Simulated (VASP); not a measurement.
LiMg2: single point with PBE

Crystal: LiMg2.

```
Li Mg
1.0
     5.43018   -1.72692    0.00000
     5.43018    1.72692    0.00000
    -1.09797    0.00000    3.28635
Li Mg
1 2
Direct
  0.49510 0.49961 0.51438
  0.85520 0.82199 0.81450
  0.14970 0.17840 0.17112
```

The cell comes from a database or a generator and needn't be the stable form of this composition.

The cell isn't the ideal one: all atoms moved at random, sigma 0.15 Å a component.

```json
{"Program": "VASP 6.6.1", "Task": "single point", "Functional": "PBE", "Potentials or basis": "VASP PAW PBE potentials, release 64 (Li_sv, Mg)", "Cutoff": "520 eV", "k mesh": "8 × 8 × 8", "Occupations": "fermi-dirac, width 0.05 eV", "Spin": "no spin polarisation", "Further INCAR settings": "ALGO = Normal; EDIFF = 1e-07; NBANDS = 10"}
```

```json
{
 "Largest force": "0.445 eV/Å",
 "Band gap on the k mesh": "none (metal or under the smearing width)"
}
```

Forces in eV/Å, atoms in the order of the input:
```
Li   0.158 -0.035 -0.159
Mg   0.080  0.236  0.368
Mg  -0.238 -0.201 -0.210
```

Levels at points of the mesh, in eV from the Fermi level:
```csv
k point,band 1,band 2,band 3,band 4,band 5,band 6,band 7,band 8,band 9
"(0.00, 0.00, 0.00)",-46.29,-6.32,-1.18,-0.66,5.73,5.80,5.90,5.93,6.01
"(0.50, 0.00, 0.00)",-46.29,-3.40,-2.74,-0.95,0.63,4.42,5.38,7.29,8.15
"(0.00, 0.50, 0.00)",-46.29,-3.31,-2.85,-0.95,0.66,4.47,5.32,7.38,7.99
"(0.50, 0.50, 0.00)",-46.29,-5.56,-4.19,4.59,4.66,4.80,5.03,5.20,9.02
"(0.00, 0.00, 0.50)",-46.29,-3.33,-2.87,-0.95,0.65,4.43,5.28,7.41,8.07
"(0.50, 0.00, 0.50)",-46.29,-1.02,0.12,0.15,0.47,0.84,1.94,3.97,4.65
"(0.00, 0.50, 0.50)",-46.29,-1.02,0.04,0.24,0.46,0.84,1.95,3.97,4.63
"(0.50, 0.50, 0.50)",-46.29,-3.41,-2.75,-0.97,0.60,4.43,5.38,7.32,8.21
```

Wall time 110 s on 1 thread of Intel(R) Xeon(R) Platinum 8559C (Emerald Rapids), with other jobs on the host, peak memory 0.33 GiB.
